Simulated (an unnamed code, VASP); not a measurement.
# Cross-check of Cu2O (Cuprite) between VASP and the unnamed code, part 3 of 3

One calculation is typed for both programs; each brings its own data sets. How far apart do they land? The cell is taken from a series of runs on this material, whose earlier steps may have relaxed, scaled, displaced or heated it; both programs get it as it stands.

VASP 6.6.1 and the unnamed code.

So far: Starting point; VASP: zone-centre phonons, LDA.

### Step 3. The unnamed code: zone-centre phonons, LDA

Level of this step: the unnamed code beside VASP: Kohn-Sham DFT, plane waves, LDA (unnamed code).

The unnamed code runs on its PAW soft_1 files.

The same cell, functional (in two slightly different forms) and mesh now go to the unnamed code, which takes its cutoff from its data sets.

input.yaml reads:

```yaml
crystal:
  lattice:
    - [4.2464784584, 0.0, 0.0]
    - [0.0, 4.2464784584, 0.0]
    - [0.0, 0.0, 4.2464784584]
  atoms:
    - { symbol: O, position: [0.0, 0.0, 0.0] }
    - { symbol: O, position: [0.5, 0.5, 0.5] }
    - { symbol: Cu, position: [0.25, 0.25, 0.25] }
    - { symbol: Cu, position: [0.25, 0.75, 0.75] }
    - { symbol: Cu, position: [0.75, 0.75, 0.25] }
    - { symbol: Cu, position: [0.75, 0.25, 0.75] }
kpoints:
  mp_grid: { grid: [8, 8, 8] }
hamiltonian:
  xc: lda
  pseudopotentials: { kind: paw, paw: { folder: soft_1 }, xc_functional: pbe }
scf:
  occupations: { method: fixed }
output:
  eigenvalues: true
phonons:
  method: dfpt
  dielectric: true
  rigid_motions: translations
```

On the command line:

```bash
$ dft run input.yaml --threads 8 --pin off --max-ram 16384MiB --backend cpu --events-out ev --progress --plain --runs-dir out
```

Numbers of over 12 decimals in the logs are rounded to 6 here.

Log:

```text
Engine: dft, x86_64-unknown-linux-gnu
Pseudopotentials: kind: paw
Pseudopotential: O, paw, valence charge 6, recommended cutoff 420 eV (normal), soft_1/O.paw
Pseudopotential: Cu, paw, valence charge 19, recommended cutoff 420 eV (normal), soft_1/Cu.paw
Functional definition: SPW92
  exchange = slater_x
  correlation = pw_c
Crystal: 6 atoms, lattice volume = 76.575 Å³
Basis set: ecut = 420 eV, 1503 PW (Γ), exchange–correlation on 60×60×60 points (8 copies of the dense FFT grid, shifted against one another)
Bands: 53, of which v1, the nominal top of the filled ones, is band 44 counted from 1 (43 counted from 0)
Symmetry: 48 space group operations
k-points: 150 of 512 (irreducible under 2 space group operations, time reversal used)
Non-local potential: O, projectors of the file, l = 0: 2, l = 1: 2, l = 2: 1
Non-local potential: Cu, projectors of the file, l = 0: 3, l = 1: 2, l = 2: 3, l = 3: 1
PAW form: soft (Blöchl's): semilocal exchange-correlation on the pseudo side does not see the compensation charge
PAW frozen core: O, regenerated for the run's functional, and the local potential with it (the file was generated under x = pbe(κ = 0.804, μ = 0.219515), c = pbe(β = 0.066725))
PAW frozen core: Cu, regenerated for the run's functional, and the local potential with it (the file was generated under x = pbe(κ = 0.804, μ = 0.219515), c = pbe(β = 0.066725))
PAW one-centre angular grid: O, 110 points (default); XC on 64 Gauss nodes
PAW one-centre angular grid: Cu, 590 points (default); XC on 64 Gauss nodes
Initial density: superposition of atomic densities (chi_scale 0.1, normalization cell, long waves kept (reshape's long-wave potential 0.00 eV rms))
Initial wavefunctions: pseudopotential atomic-orbital guess
Functional: x = slater, c = lda
SCF iter   1: F=—  HF=-27330.993754 eV  |F-HF|=—  |Δ(HF+E_count)|=         —  Δρ=9.11e-2  dr2=3.38e0  ethr=3.10e-3  ⟨swp⟩=4.0  Hψ=21591  notcnv=0  defer=722
preconditioner: auto → Resta (q_TF=auto, 2.792 Å⁻¹)  ε∞=11.5  [insulator: Δε(μ)=0.567 eV  Ē_g=9.807 eV  n_scr=26 (ndim 8)  ℏωp=31.8 eV  f_vac=0.004  ε∞_Penn≈11.5]
SCF iter   2: F=—  HF=-27330.590076 eV  |F-HF|=—  |Δ(HF+E_count)|=   4.04e-1  Δρ=2.42e-2  dr2=1.45e-1  ethr=3.10e-3  ⟨swp⟩=2.2  Hψ=13806  notcnv=0  defer=787
SCF iter   3: F=—  HF=-27330.632333 eV  |F-HF|=—  |Δ(HF+E_count)|=   4.23e-2  Δρ=3.99e-2  dr2=6.34e-1  ethr=1.65e-4  ⟨swp⟩=2.2  Hψ=14497  notcnv=0  defer=976
SCF iter   4: F=—  HF=-27330.558542 eV  |F-HF|=—  |Δ(HF+E_count)|=   7.38e-2  Δρ=9.62e-3  dr2=4.00e-2  ethr=1.65e-4  ⟨swp⟩=2.0  Hψ=16042  notcnv=0  defer=1005
SCF iter   5: F=—  HF=-27330.536401 eV  |F-HF|=—  |Δ(HF+E_count)|=   2.21e-2  Δρ=2.60e-3  dr2=2.83e-3  ethr=4.54e-5  ⟨swp⟩=2.6  Hψ=13123  notcnv=0  defer=1022
SCF iter   6: F=—  HF=-27330.538775 eV  |F-HF|=—  |Δ(HF+E_count)|=   2.37e-3  Δρ=9.36e-4  dr2=5.92e-4  ethr=3.21e-6  ⟨swp⟩=2.0  Hψ=11711  notcnv=0  defer=1034
SCF iter   7: F=—  HF=-27330.538761 eV  |F-HF|=—  |Δ(HF+E_count)|=   1.37e-5  Δρ=2.24e-4  dr2=3.16e-5  ethr=6.73e-7  ⟨swp⟩=2.9  Hψ=11692  notcnv=0  defer=535
SCF iter   8: F=—  HF=-27330.538770 eV  |F-HF|=—  |Δ(HF+E_count)|=   9.53e-6  Δρ=1.07e-4  dr2=4.95e-6  ethr=3.60e-8  ⟨swp⟩=2.0  Hψ=11204  notcnv=0  defer=452
SCF iter   9: F=—  HF=-27330.538770 eV  |F-HF|=—  |Δ(HF+E_count)|=   6.58e-7  Δρ=8.29e-6  dr2=4.22e-8  ethr=5.63e-9  ⟨swp⟩=1.2  Hψ=7549  notcnv=0  defer=452
SCF iter  10: F=—  HF=-27330.538770 eV  |F-HF|=—  |Δ(HF+E_count)|=   8.20e-9  Δρ=2.75e-6  dr2=5.57e-9  ethr=4.80e-11  ⟨swp⟩=2.5  Hψ=11586  notcnv=0  defer=452
SCF iter  11: F=—  HF=-27330.538770 eV  |F-HF|=—  |Δ(HF+E_count)|=  9.82e-11  Δρ=8.66e-7  dr2=5.23e-10  ethr=6.33e-12  ⟨swp⟩=1.3  Hψ=8742  notcnv=0  defer=452
SCF iter  12: F=—  HF=-27330.538770 eV  |F-HF|=—  |Δ(HF+E_count)|=  4.00e-11  Δρ=5.77e-7  dr2=1.27e-10  ethr=1.00e-12  ⟨swp⟩=11.4  Hψ=40031  notcnv=0
SCF iter  13: F=-27330.538770 eV  HF=-27330.538770 eV  |F-HF|=1.09e-11  |Δ(HF+E_count)|=  1.82e-11  Δρ=9.96e-8  dr2=5.10e-12  ethr=1.00e-12  ⟨swp⟩=4.9  Hψ=31565  notcnv=0
SCF 1 converged in 13 iterations: F = -27330.538770 eV  dr2 = 5.10e-12
  greatest PAW one-centre occupation: 1.000 electrons in one spin orbital (limit 2), on the Cu atom at site 5 (counted from 0), in its partial waves of l = 0
DFPT response loops at Γ: preconditioner auto → Resta (q_TF=auto, 2.792 Å⁻¹)  ε∞=10.4 (no band partly filled); β = 1.00, the filter's whole step (`scf.mixing.beta` (0.50) is not read by the response loops at its default; to damp them type it under 1.00, their step now; it binds the ground state too); Broyden in place of MSR1
── the response to a field inside a basis, on 10×10×10 k-points: an SCF that follows is theirs, and a resumed run solves both again ──
Bands: 45, of which v1, the nominal top of the filled ones, is band 44 counted from 1 (43 counted from 0)
k-points: 35
Initial density: handed on by an earlier stage of this run
Initial wavefunctions: pseudopotential atomic-orbital guess (no wavefunctions were taken with the density)
Eigensolver: Dense (35 Hₖ)
SCF iter   1: F=—  HF=-27330.467430 eV  |F-HF|=—  |Δ(HF+E_count)|=         —  Δρ=3.87e-4  dr2=2.95e-5  ethr=1.00e-1
preconditioner: auto → Resta (q_TF=auto, 2.792 Å⁻¹)  ε∞=28.6  [insulator: Δε(μ)=0.586 eV  Ē_g=6.041 eV  n_scr=26 (ndim 8)  ℏωp=31.8 eV  f_vac=0.021  ε∞_Penn≈28.6]
SCF iter   2: F=—  HF=-27330.467444 eV  |F-HF|=—  |Δ(HF+E_count)|=   1.45e-5  Δρ=5.47e-4  dr2=1.21e-4  ethr=3.35e-8
SCF iter   3: F=—  HF=-27330.467446 eV  |F-HF|=—  |Δ(HF+E_count)|=   1.83e-6  Δρ=2.09e-4  dr2=1.45e-5  ethr=3.35e-8
SCF iter   4: F=—  HF=-27330.467429 eV  |F-HF|=—  |Δ(HF+E_count)|=   1.69e-5  Δρ=4.88e-5  dr2=9.38e-7  ethr=1.65e-8
SCF iter   5: F=—  HF=-27330.467430 eV  |F-HF|=—  |Δ(HF+E_count)|=   9.27e-7  Δρ=2.70e-5  dr2=1.53e-7  ethr=1.07e-9
SCF iter   6: F=-27330.467431 eV  HF=-27330.467431 eV  |F-HF|=1.73e-8  |Δ(HF+E_count)|=   5.51e-7  Δρ=8.55e-6  dr2=4.24e-8  ethr=1.74e-10
SCF 1 converged in 6 iterations: F = -27330.467431 eV  dr2 = 4.24e-8
DFPT response loops at Γ: preconditioner auto → Resta (q_TF=auto, 2.792 Å⁻¹)  ε∞=10.1 (no band partly filled); β = 1.00, the filter's whole step (`scf.mixing.beta` (0.50) is not read by the response loops at its default; to damp them type it under 1.00, their step now; it binds the ground state too); Broyden in place of MSR1
WARN: field response: ε∞ stands inside a basis, on 10×10×10 points; the force constants stand on the 8×8×8 k-mesh, whose period is 9.51 times the interband length at k = (0.0000, 0.0000, 0.0000), direct gap 0.557 eV, under 14: take them and everything formed from them as unconverged, and compare with a denser kpoints.mp_grid
SCF converged after 13 iterations
Free energy (F): -27330.538770 eV
Harris-Foulkes:  -27330.538770 eV  (|F-HF|=1.09e-11)
Internal energy: -27330.538770 eV  (E = F + TS)
E sigma→0 (E₀):  -27330.538770 eV
Fermi energy:    10.427780 eV
--- Per-component energies (eV) ---
  E_band       = -1866.435939
  E_kinetic    = 1376.634606
  E_local      = -21495.583486  (includes V_loc(G=0)·N_el)
  E_nonlocal   = 3703.467847
  E_hartree    = 9076.977958
  E_xc         = -408.539789
  E_vxc        = -528.004469  (∫ρ·V_xc dr)
  E_paw        = -7296.227534  (= ΣΔE_a)
  E_vpaw       = -3076.911360  (= ΣTr[D̂ρ^β])
  E_aug_tail   = 0.005292  (compensation charges beyond the density's cutoff)
  E_ewald      = -12289.266151
  E_core_change = 1.992487  (= ΣΔE_core)
  E_smearing   = -0.000000  (= −TS)
  E_closure    = -0.000000  (closes the sum)
  Σ components = -27330.538770   (vs F -27330.538770, Δ=0.00e0)
--- Band table (eV; the first three rows and the last of 150) ---
  k-point 0: bands = [... 40 lower, 8.8567, 10.4278, 10.4278, 10.4278, 10.9852, 11.6058, 11.6058, 18.3347, ... 5 higher]
  k-point 1: bands = [... 40 lower, 8.8413, 9.8215, 10.3876, 10.3876, 11.1226, 11.8643, 12.2560, 18.0195, ... 5 higher]
  k-point 2: bands = [... 40 lower, 8.8644, 9.0369, 10.2724, 10.2724, 11.5144, 12.5370, 13.0134, 17.3998, ... 5 higher]
  k-point 149: bands = [... 40 lower, 9.3995, 9.8544, 9.8544, 9.8544, 12.8370, 12.8370, 12.8370, 15.3038, ... 5 higher]
--- Phonons (Γ-DFPT): 2 representative perturbations + reference, on 150 of 512 k-points (Σ response iterations 8) ---
  k mesh reduced under 2 symmetry operations, with k and −k counted as one. Each operation leaves every solved perturbation unchanged. A smaller set is not considered because the run solves the response to a homogeneous field
  ASR residual: 6.141e-5 → 0.000e0 eV/Å²; symmetrization residual: 1.578e-6 eV/Å²
  ASR residual per site (eV/Å²): 5.30e-5 5.30e-5 6.14e-5 6.14e-5 6.14e-5 6.14e-5
  Γ frequencies (cm⁻¹): 0.00 0.00 0.00 70.12 70.12 70.12 78.40 78.40 157.56 157.56 157.56 338.18 508.13 508.13 508.13 619.06 619.06 619.06
  ε∞ (high-frequency dielectric tensor):
        9.203339     0.000000    -0.000000
        0.000000     9.203339     0.000000
       -0.000000     0.000000     9.203339
  ε⁰ (static dielectric tensor: ions relaxed, cell fixed):
       10.027689     0.000000     0.000000
        0.000000    10.027689     0.000000
        0.000000     0.000000    10.027689
  ε⁰ − ε∞ (ionic part):
        0.824350     0.000000     0.000000
        0.000000     0.824350     0.000000
        0.000000     0.000000     0.824350
  softest optical mode at Γ: 70.12 cm⁻¹; the repairs (sum rule, projections) moved no ω² at Γ by more than (1.18 cm⁻¹)²
  Born effective charges Z* (e; rows j = field, columns β = displacement):
    site 0:
        -1.63654    0.00000   -0.00000
        -0.00000   -1.63654    0.00000
        -0.00000    0.00000   -1.63654
    site 1:
        -1.63654    0.00000   -0.00000
        -0.00000   -1.63654   -0.00000
        -0.00000    0.00000   -1.63654
    site 2:
         0.81827    0.39104    0.39104
         0.39104    0.81827    0.39104
         0.39104    0.39104    0.81827
    site 3:
         0.81827   -0.39104   -0.39104
        -0.39104    0.81827    0.39104
        -0.39104    0.39104    0.81827
    site 4:
         0.81827    0.39104   -0.39104
         0.39104    0.81827   -0.39104
        -0.39104   -0.39104    0.81827
    site 5:
[...]
Z* charge neutrality: 1.355e-3 e pre-enforcement
  solved inside a basis spanned on kpoints, on 10×10×10 k-points transformed towards the longest dipole: ε∞ is read to err by 3.1e-2, Z* by 2.0e-2 e (field_mesh: kpoints solves on kpoints); Z* is corrected for what the basis lacks
  optical modes at Γ without the LO–TO term, one row a degenerate level:
      ω (cm⁻¹)  modes    IR ((D/Å)²/amu)
[...]
optical modes at Γ + LO–TO along q̂ = [1.0000, 0.0000, 0.0000]:
      ω (cm⁻¹)  modes    IR ((D/Å)²/amu)
[...]
optical modes at Γ + LO–TO along q̂ = [0.0000, 1.0000, 0.0000]:
      ω (cm⁻¹)  modes    IR ((D/Å)²/amu)
[...]
optical modes at Γ + LO–TO along q̂ = [0.0000, 0.0000, 1.0000]:
      ω (cm⁻¹)  modes    IR ((D/Å)²/amu)
         70.12      3             0.0000
         78.40      2             0.0000
        157.56      2             0.3050
        158.91      1             0.1317
        338.18      1             0.0000
        508.13      3             0.0000
        619.06      2            17.9763
        640.68      1             9.0089
```

The job ended after 57 s (8 threads of AMD EPYC 7B13 (Zen 3), shared host; peak memory 2.6 GiB).

### Step 4. Side by side

Known differences besides the potentials themselves: the two LDA forms differ slightly; fixed occupations in the unnamed code, narrow Gaussian smearing in VASP; VASP's response is taken on the typed mesh, the unnamed code refines its own for the field response alone; the data sets hold 88 valence electrons in the unnamed code (on its PAW soft_1 files) and 56 in VASP; the cutoff is 420 eV in the unnamed code and 600 eV in VASP; VASP's log shows a relativistic correction to its local exchange, the unnamed code's none. Total energies have different zeros and are not compared.

Compared:

```tsv
quantity	unnamed code	VASP	difference
ε∞ xx	9.20	9.25	-0.48 %
ε∞ yy	9.20	9.25	-0.48 %
ε∞ zz	9.20	9.25	-0.48 %
Born charge of O1 (mean of the diagonal) (e)	-1.64	-1.66	+0.02
Born charge of Cu3 (mean of the diagonal) (e)	0.82	0.83	-0.01
optical mode 1 to 3 (cm⁻¹)	70.1	65.2	+7.47 %
optical mode 4 to 5 (cm⁻¹)	78.4	74.5	+5.24 %
optical mode 6 to 8 (cm⁻¹)	157.6	154.7	+1.87 %
optical mode 9 (cm⁻¹)	338.2	347.6	-2.71 %
optical mode 10 to 12 (cm⁻¹)	508.1	521.5	-2.56 %
optical mode 13 to 15 (cm⁻¹)	619.1	635.3	-2.56 %
```

Modes are paired by rising frequency, not by their patterns, so a pair may set unlike modes beside each other; they are those without the splitting of longitudinal modes.

### Step 5. Results

| Property | Result |
| --- | --- |
| r.m.s. difference of the optical zone-centre modes, each program's sorted by frequency (zone-centre phonons, LDA) | 10 cm⁻¹ |
| difference in optical mode 1 to 3 (zone-centre phonons, LDA) | +7.5 % |

The r.m.s. difference of the optical zone-centre modes, each program's sorted by frequency is 10 cm⁻¹ (zone-centre phonons, LDA). The data sets hold unlike numbers of valence electrons (88 in the unnamed code and 56 in VASP), so part of the differences may come from the potentials. Among the rows given in per cent, the largest difference of the zone-centre phonons, LDA pair is in optical mode 1 to 3, +7.5 %. Such differences can come from data sets, numerical settings and the points named under the comparisons, not from the functional's error against experiment.

[Lines on the potential files, build, host, timing and source positions are cut from VASP's logs without a mark.]

[Logs are printed without paths, hosts, clocks, repeated set-up lines and the standing remarks that a program may print on its own settings, such as how far it seeks lower states.]

[Hosts, paths, dates, database ids (printed as entryN), source tags and the programs' standing remarks are cut or masked in the printed files.]

[VASP runs that did not converge can be left out without a line of their own.]
